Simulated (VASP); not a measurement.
# Cs16Br15 (a cell with a defect) in VASP: notebook

Runs on Cs16Br15 (a cell with a defect). Level: PBE. Tasks: single point.

All numbers are computed with VASP 6.6.1; they aren't measurements. Logs are shortened: lines on timing, memory, paths and dates and some standing lists are left out, and cuts for length are marked.

## 1. The cell of the first run

The cell holds a defect, 31 atoms: a = 12.407 Å, b = 12.407 Å, c = 12.407 Å, α = 60.00°, β = 60.00°, γ = 60.00°.

## 2. Single point, PBE

INCAR reads:

```
PREC = Accurate
ENCUT = 520
EDIFF = 1E-7
ISMEAR = 0
SIGMA = 0.01
LREAL = Auto
LASPH = True
NELM = 80
ALGO = Normal
ISIF = 2
LWAVE = False
LCHARG = False
GGA = PE
NELECT = 248.0
NBANDS = 146
```

KPOINTS reads:

```
regular mesh
0
Gamma
  1 1 1
```

POSCAR reads:

```
Cs16Br15
1.0
    0.0000000000      8.7729363600      8.7729363600
    8.7729363600      0.0000000000      8.7729363600
    8.7729363600      8.7729363600      0.0000000000
Cs Br
16 15
Direct
   -0.0002761644     -0.0002623967     -0.0011649475
    0.2446979981      0.2450811059      0.2445005503
   -0.0003552588     -0.0004319786      0.5012216188
    0.2449543243      0.2450933599      0.7651211472
   -0.0002818512      0.5020792680     -0.0008893405
    0.2446958164      0.7658755273      0.2444494222
   -0.0157762820      0.5055622496      0.5049990355
    0.2486133641      0.7508705379      0.7502006194
    0.5017630714     -0.0006073730     -0.0005788647
    0.7657858870      0.2451799369      0.2442826256
    0.5049910109     -0.0151617660      0.5050113024
    0.7504184345      0.2486864618      0.7501719877
    0.5052501932      0.5052181180     -0.0155885190
    0.7505005487      0.7511497619      0.2481391401
    0.5053674771      0.5054327799      0.5048350813
    0.7504179637      0.7508319443      0.7504930066
    0.1250190919      0.1253511855      0.1246142147
    0.1371710490      0.1375393143      0.6123850101
    0.3751203486      0.3752464578      0.8747173390
    0.1375204219      0.6127082295      0.1370815596
    0.3751204166      0.8751044365      0.3747867835
    0.1376113432      0.6127357057      0.6120186500
    0.3747982757      0.8752367405      0.8749187469
    0.6123079542      0.1378080972      0.1374000277
    0.8748722657      0.3754566959      0.3747930008
    0.6126240432      0.1375951675      0.6121964732
    0.8751843077      0.3751752880      0.8745996969
    0.6126820142      0.6132546294      0.1368241588
    0.8749646544      0.8754609998      0.3746630187
    0.6248652249      0.6254237785      0.6249474924
    0.8751104707      0.8751955574      0.8747444054
```

Potentials or basis: VASP PAW PBE potentials, release 64 (Cs_sv, Br).

The run is started by

```console
$ cat potpaw_PBE.64/Cs_sv/POTCAR potpaw_PBE.64/Br/POTCAR > POTCAR
$ mpirun -np 1 vasp_gam > vasp.out
```

OUTCAR:

```text
PREC = Accurate
   ENCUT = 520
   EDIFF = 1E-7
   ISMEAR = 0
   LREAL = Auto
   LASPH = True
   NELM = 80
   ISIF = 2
   GGA = PE
   NELECT = 248.0

 ion  position               nearest neighbor table
   1  1.000  1.000  0.999-
   2  0.245  0.245  0.245-
   3  1.000  1.000  0.501-
   4  0.245  0.245  0.765-
   5  1.000  0.502  0.999-
   6  0.245  0.766  0.244-
[... 23 lines left out ...]
  30  0.625  0.625  0.625-
  31  0.875  0.875  0.875-

  LATTYP: Found a face centered cubic cell.
 ALAT       =    17.5458727200

  Lattice vectors:

 A1 = (   0.0000000000,   8.7729363600,   8.7729363600)
 A2 = (   8.7729363600,   0.0000000000,   8.7729363600)
 A3 = (   8.7729363600,   8.7729363600,   0.0000000000)

Analysis of symmetry for initial positions (statically):
=====================================================================
 Subroutine PRICEL returns:
 Original cell was already a primitive cell.

 Routine SETGRP: Setting up the symmetry group for a
 face centered cubic supercell.

 Subroutine GETGRP returns: Found  1 space group operations
 (whereof  1 operations were pure point group operations)
 out of a pool of 48 trial point group operations.

The static configuration has the point symmetry C_1 .

Analysis of symmetry for dynamics (positions and initial velocities):
=====================================================================
 Subroutine PRICEL returns:
 Original cell was already a primitive cell.

 Routine SETGRP: Setting up the symmetry group for a
 face centered cubic supercell.

 Subroutine GETGRP returns: Found  1 space group operations
 (whereof  1 operations were pure point group operations)
 out of a pool of 48 trial point group operations.

The dynamic configuration has the point symmetry C_1 .

 Subroutine INISYM returns: Found  1 space group operations
 (whereof  1 operations are pure point group operations),
 and found     1 'primitive' translations

----------------------------------------------------------------------------------------

                                     Primitive cell

  volume of cell :    1350.4078

  direct lattice vectors                    reciprocal lattice vectors
     0.000000000  8.772936360  8.772936360    -0.056993460  0.056993460  0.056993460
     8.772936360  0.000000000  8.772936360     0.056993460 -0.056993460  0.056993460
[... 124 lines left out ...]
   NFREE  =      0    steps in history (QN), initial steepest desc. (CG)
   ISIF   =      2    stress and relaxation
   ISYM   =      2    0-nonsym 1-usesym 2-fastsym
   POTIM  = 0.5000    time-step for ionic-motion
   TEBEG  =    0.0;   TEEND  =   0.0 temperature during run
   PSTRESS=    0.0 pullay stress
   NELECT =     248.0000    total number of electrons
   NUPDOWN=      -1.0000    fix difference up-down
   EMIN   =  10.00;   EMAX   =-10.00  energy-range for DOS
   EFERMI =   0.00;   METHOD = LEGACY
   ISMEAR =     0;   SIGMA  =   0.01  broadening in eV -4-tet -1-fermi 0-gaus
   EFERMI_NEDOS =   21; number of points for ismear=-14 and -15
   IALGO  =     38    algorithm
   IMIX   =      4    mixing-type and parameters
     AMIX     =   0.40;   BMIX     =  1.00
     AMIX_MAG =   1.60;   BMIX_MAG =  1.00
  volume/ion in A,a.u.               =      43.56       293.97
  Fermi-wavevector in a.u.,A,eV,Ry     =   0.930544  1.758474 11.781459  0.865913
  Thomas-Fermi vector in A             =   2.056944
   LORBIT       =      0    0 simple, 1 ext, 2 COOP (PROOUT), +10 PAW based schemes
   GGA     = PE    functional components
   LHFCALC =     F    Hartree Fock is set to
   AEXX    =    0.0000 exact exchange contribution
   IVDW    =     0    specifies the selected vdW correction
   LEPSILON=     F    determine dielectric tensor
   LRPA    =     F    only Hartree local field effects (RPA)
 non-spin polarized calculation
 Gauss-broadening in eV      SIGMA  =   0.01
  energy-cutoff  :      520.00
  volume of cell :     1350.41
 maximum number of plane-waves:     18163
 NGX is ok and might be reduce to    96
   NGX = 47   NGY = 47   NGZ = 47

 number of electron     247.9999982 magnetization

 Free energy of the ion-electron system (eV)
  ---------------------------------------------------
  ext. energy  EPLUGINS =         0.00000000
  ---------------------------------------------------
  free energy    TOTEN  =       -93.87990398 eV

  energy without entropy =      -93.87990398  energy(sigma->0) =      -93.87990398

 E-fermi :  -0.5596     XC(G=0):  -7.5895

 val. band max:       -0.6516169963   @ k =   0.0000   0.0000   0.0000
 cond. band min:       3.2854143370   @ k =   0.0000   0.0000   0.0000
 fundamental gap:      3.9370313333
 Fermi energy:        -0.5595862218

 k-point     1 :       0.0000    0.0000    0.0000
  band No.  band energies     occupation
      1     -20.6445      2.00000
      2     -20.6183      2.00000
      3     -20.6182      2.00000
      4     -20.6180      2.00000
      5     -20.6007      2.00000
      6     -20.6005      2.00000
[... 128 lines left out ...]
    135       5.1993      0.00000
    136       5.1994      0.00000
 [bands above 136 left out]

------------------------ aborting loop because EDIFF is reached ----------------------------------------

  FORCE on cell =-STRESS in cart. coord.  units (eV):
  Direction    XX          YY          ZZ          XY          YZ          ZX
  --------------------------------------------------------------------------------------
  -------------------------------------------------------------------------------------
  Total       -3.1494445     -3.1386689     -3.1167005     -0.0080286     -0.0167318     -0.0034466
  in kB       -3.7366259     -3.7238413     -3.6977771     -0.0095255     -0.0198513     -0.0040891
  external PRESSURE =      -3.7194147 kB  Pullay stress =       0.0000000 kB

 VOLUME and BASIS-vectors are now :
 -----------------------------------------------------------------------------
  energy-cutoff  :      520.00
  volume of cell :     1350.41
      direct lattice vectors                 reciprocal lattice vectors
     0.000000000  8.772936360  8.772936360    -0.056993460  0.056993460  0.056993460
     8.772936360  0.000000000  8.772936360     0.056993460 -0.056993460  0.056993460
     8.772936360  8.772936360  0.000000000     0.056993460  0.056993460 -0.056993460

 POSITION                                       TOTAL-FORCE (eV/Angst)
 -----------------------------------------------------------------------------------
     17.53335     17.53323     17.54115         0.001290     -0.000412     -0.003006
      4.29507      4.29171      4.29680         0.001172      0.003104     -0.000342
     13.16633     13.16701     17.53897         0.002859      0.002041     -0.002965
      8.86255      8.86133      4.29916         0.000440      0.000736     -0.000513
     13.16984     17.53560     13.17517        -0.000189     -0.001067     -0.001700
      8.86352      4.29124      8.86568        -0.000767      0.002850     -0.001794
[... 23 lines left out ...]
     10.96943     10.96453     10.96871         0.002555     -0.002230      0.001807
     15.35211     15.35137     15.35532        -0.001410     -0.001278      0.004486
 -----------------------------------------------------------------------------------
    total drift:                                0.002434     -0.028089      0.030063

  FREE ENERGIE OF THE ION-ELECTRON SYSTEM (eV)
  ---------------------------------------------------
  free  energy   TOTEN  =       -93.8799039760 eV

  energy  without entropy=      -93.8799039760  energy(sigma->0) =      -93.87990398
```

OSZICAR:

```text
N       E                     dE             d eps       ncg     rms          rms(c)
DAV:   1     0.272226773400E+04    0.27223E+04   -0.11104E+05   292   0.150E+03
DAV:   2     0.320370433839E+03   -0.24019E+04   -0.23351E+04   488   0.262E+02
DAV:   3    -0.849241103332E+02   -0.40529E+03   -0.40446E+03   334   0.118E+02
DAV:   4    -0.981721612080E+02   -0.13248E+02   -0.13238E+02   336   0.249E+01
DAV:   5    -0.983547040931E+02   -0.18254E+00   -0.18246E+00   328   0.312E+00    0.705E+00
DAV:   6    -0.946027982881E+02    0.37519E+01   -0.68819E+00   320   0.392E+00    0.441E+00
DAV:   7    -0.938290101461E+02    0.77379E+00   -0.44797E+00   336   0.302E+00    0.255E+00
DAV:   8    -0.938790837068E+02   -0.50074E-01   -0.38422E-01   328   0.125E+00    0.619E-01
DAV:   9    -0.938770319382E+02    0.20518E-02   -0.32465E-01   320   0.860E-01    0.463E-01
DAV:  10    -0.938771003551E+02   -0.68417E-04   -0.32873E-02   312   0.356E-01    0.145E-01
DAV:  11    -0.938791643113E+02   -0.20640E-02   -0.14142E-02   320   0.182E-01    0.833E-02
DAV:  12    -0.938799072672E+02   -0.74296E-03   -0.28409E-03   312   0.915E-02    0.483E-02
DAV:  13    -0.938799035158E+02    0.37514E-05   -0.27893E-04   312   0.343E-02    0.183E-02
DAV:  14    -0.938799043958E+02   -0.87997E-06   -0.33429E-05   368   0.115E-02    0.936E-03
DAV:  15    -0.938799038845E+02    0.51133E-06   -0.11763E-05   328   0.610E-03    0.264E-03
DAV:  16    -0.938799042844E+02   -0.39995E-06   -0.19306E-06   328   0.274E-03    0.233E-03
DAV:  17    -0.938799039976E+02    0.28681E-06   -0.48374E-07   256   0.181E-03    0.149E-03
DAV:  18    -0.938799039760E+02    0.21588E-07   -0.59679E-07   272   0.129E-03
   1 F= -.93879904E+02 E0= -.93879904E+02  d E =-.214398E-38
```

stdout:

```text
POSCAR found type information on POSCAR CsBr
 POSCAR found :  2 types and      31 ions
 scaLAPACK will be used
 LDA part: xc-table for (Slater+PW92), standard interpolation
 POSCAR, INCAR and KPOINTS ok, starting setup
 FFT: planning ... GRIDC
 FFT: planning ... GRID_SOFT
 FFT: planning ... GRID
 WAVECAR not read
 entering main loop
 the old and the new charge density differ
 old charge density:   249.00000 new  248.00000
    0.705E+00
```

Run time: 7.1 min. Hardware: 1 thread of Intel Xeon Platinum 8559C (Emerald Rapids), shared host; peak memory 1.5 GiB.

Results:

```
Free energy   : -93.8799 eV
Largest force : 0.007 eV/Å
```

Forces in eV/Å, atoms in the order of the input:
```
Cs   0.001  0.000 -0.003
Cs   0.001  0.003  0.000
Cs   0.003  0.002 -0.003
Cs   0.000  0.001 -0.001
Cs   0.000 -0.001 -0.002
Cs  -0.001  0.003 -0.002
Cs  -0.002  0.002  0.000
Cs   0.000 -0.001 -0.004
Cs   0.000 -0.001  0.001
Cs   0.002  0.000 -0.003
Cs   0.000  0.001  0.001
Cs  -0.001  0.004 -0.002
Cs   0.001  0.000  0.000
Cs  -0.002  0.001 -0.001
Cs   0.000 -0.001 -0.002
Cs  -0.001  0.001  0.000
Br  -0.001 -0.002  0.004
Br   0.000  0.001 -0.001
Br  -0.002 -0.002  0.004
Br   0.002 -0.001 -0.002
Br  -0.001 -0.002  0.002
Br   0.006  0.001 -0.001
Br   0.001 -0.003  0.002
Br  -0.006  0.000  0.000
Br   0.002 -0.004  0.003
Br   0.000  0.004  0.001
Br  -0.002 -0.002  0.003
Br  -0.002  0.004 -0.005
Br   0.000 -0.003  0.002
Br   0.003 -0.002  0.002
Br  -0.001 -0.001  0.004
```

Levels at points of the mesh, in eV from the Fermi level:
| k point | band 122 | band 123 | band 124 | band 125 | band 126 | band 127 |
| --- | --- | --- | --- | --- | --- | --- |
| (0.00, 0.00, 0.00) | -0.09 | -0.09 | -0.09 | 3.84 | 4.86 | 4.86 |

Caveat: the k points lie up to 0.62 Å⁻¹ apart; the cell carries a net charge on a neutralising background, which shifts energy and pressure; the cell is charged against a uniform background, so pressure and absolute levels hang on convention; spin-orbit coupling is left out, which moves the levels of the heavy elements.

## 3. Single point, PBE

INCAR reads:

```
SYSTEM = Cs16Br15
ALGO = Normal
EDIFF = 1E-7
ENCUT = 520
GGA = PE
ISIF = 2
ISMEAR = 0
LASPH = .True.
LCHARG = .False.
LREAL = Auto
LWAVE = .False.
NBANDS = 146
NELECT = 248.0
NELM = 100
PREC = Accurate
SIGMA = 0.01
```

KPOINTS reads:

```
k-points
0
Gamma
  1 1 1
  0 0 0
```

POSCAR reads:

```
Cs16Br15
1.0
    0.0000000000      8.7729363600      8.7729363600
    8.7729363600      0.0000000000      8.7729363600
    8.7729363600      8.7729363600      0.0000000000
Cs Br
16 15
Direct
   -0.0002761903     -0.0002623979     -0.0011649463
    0.2446980021      0.2450811122      0.2445005768
   -0.0003552402     -0.0004319534      0.5012216343
    0.2449543017      0.2450933658      0.7651211891
   -0.0002818327      0.5020792719     -0.0008893829
    0.2446958364      0.7658754976      0.2444493966
   -0.0157763027      0.5055622562      0.5049990469
    0.2486133389      0.7508706013      0.7502005862
    0.5017630722     -0.0006073793     -0.0005788826
    0.7657859039      0.2451799388      0.2442826338
    0.5049910108     -0.0151617423      0.5050113005
    0.7504184152      0.2486865185      0.7501719755
    0.5052502170      0.5052180727     -0.0155885093
    0.7505005428      0.7511498123      0.2481390963
    0.5053674526      0.5054327671      0.5048351337
    0.7504179593      0.7508319598      0.7504929627
    0.1250190877      0.1253512456      0.1246142061
    0.1371711193      0.1375392970      0.6123849849
    0.3751203548      0.3752464243      0.8747173905
    0.1375204322      0.6127081948      0.1370815826
    0.3751204118      0.8751044331      0.3747867721
    0.1376113368      0.6127357226      0.6120186309
    0.3747982848      0.8752367719      0.8749187484
    0.6123079297      0.1378080782      0.1374000050
    0.8748722417      0.3754566732      0.3747930414
    0.6126240154      0.1375951506      0.6121964505
    0.8751843379      0.3751752395      0.8745996990
    0.6126820348      0.6132545911      0.1368241431
    0.8749646851      0.8754609842      0.3746629823
    0.6248651848      0.6254238347      0.6249474834
    0.8751104744      0.8751955087      0.8747444624
```

Potentials or basis: VASP PAW PBE potentials, release 64 (Cs_sv, Br).

The run is started by

```console
$ cat potpaw_PBE.64/Cs_sv/POTCAR potpaw_PBE.64/Br/POTCAR > POTCAR
$ mpirun -np 1 vasp_gam > vasp.out
```

Wall time 7.8 min (1 thread of Intel Xeon Platinum 8559C (Emerald Rapids), shared host); peak memory 1.5 GiB.

It converged, with:

* Free energy: -93.8799 eV
* Largest force: 0.007 eV/Å

Forces on the atoms (eV/Å):
```
Cs   0.001  0.000 -0.003
Cs   0.001  0.003  0.000
Cs   0.003  0.002 -0.003
Cs   0.000  0.001 -0.001
Cs   0.000 -0.001 -0.002
Cs  -0.001  0.003 -0.002
Cs  -0.002  0.002  0.000
Cs   0.000 -0.001 -0.004
Cs   0.000 -0.001  0.001
Cs   0.002  0.000 -0.003
Cs   0.000  0.001  0.001
Cs  -0.001  0.004 -0.002
Cs   0.001  0.000  0.000
Cs  -0.002  0.001 -0.001
Cs   0.000 -0.001 -0.002
Cs  -0.001  0.001  0.000
Br  -0.001 -0.002  0.004
Br   0.000  0.001 -0.001
Br  -0.002 -0.002  0.004
Br   0.002 -0.001 -0.002
Br  -0.001 -0.002  0.002
Br   0.006  0.001 -0.001
Br   0.001 -0.003  0.002
Br  -0.006  0.000  0.000
Br   0.002 -0.004  0.003
Br   0.000  0.004  0.001
Br  -0.002 -0.002  0.003
Br  -0.002  0.004 -0.005
Br   0.000 -0.003  0.002
Br   0.003 -0.002  0.002
Br  -0.001 -0.001  0.004
```

Levels at points of the mesh, in eV from the Fermi level:
```tsv
k point	band 121	band 122	band 123	band 124	band 125	band 126	band 127	band 128
(0.00, 0.00, 0.00)	-0.24	-0.09	-0.09	-0.09	3.84	4.86	4.86	4.88
```

Caveat: the k points lie up to 0.62 Å⁻¹ apart; the cell carries a net charge on a neutralising background, which shifts energy and pressure; the cell is charged against a uniform background, so pressure and absolute levels hang on convention; spin-orbit coupling is left out, which moves the levels of the heavy elements.
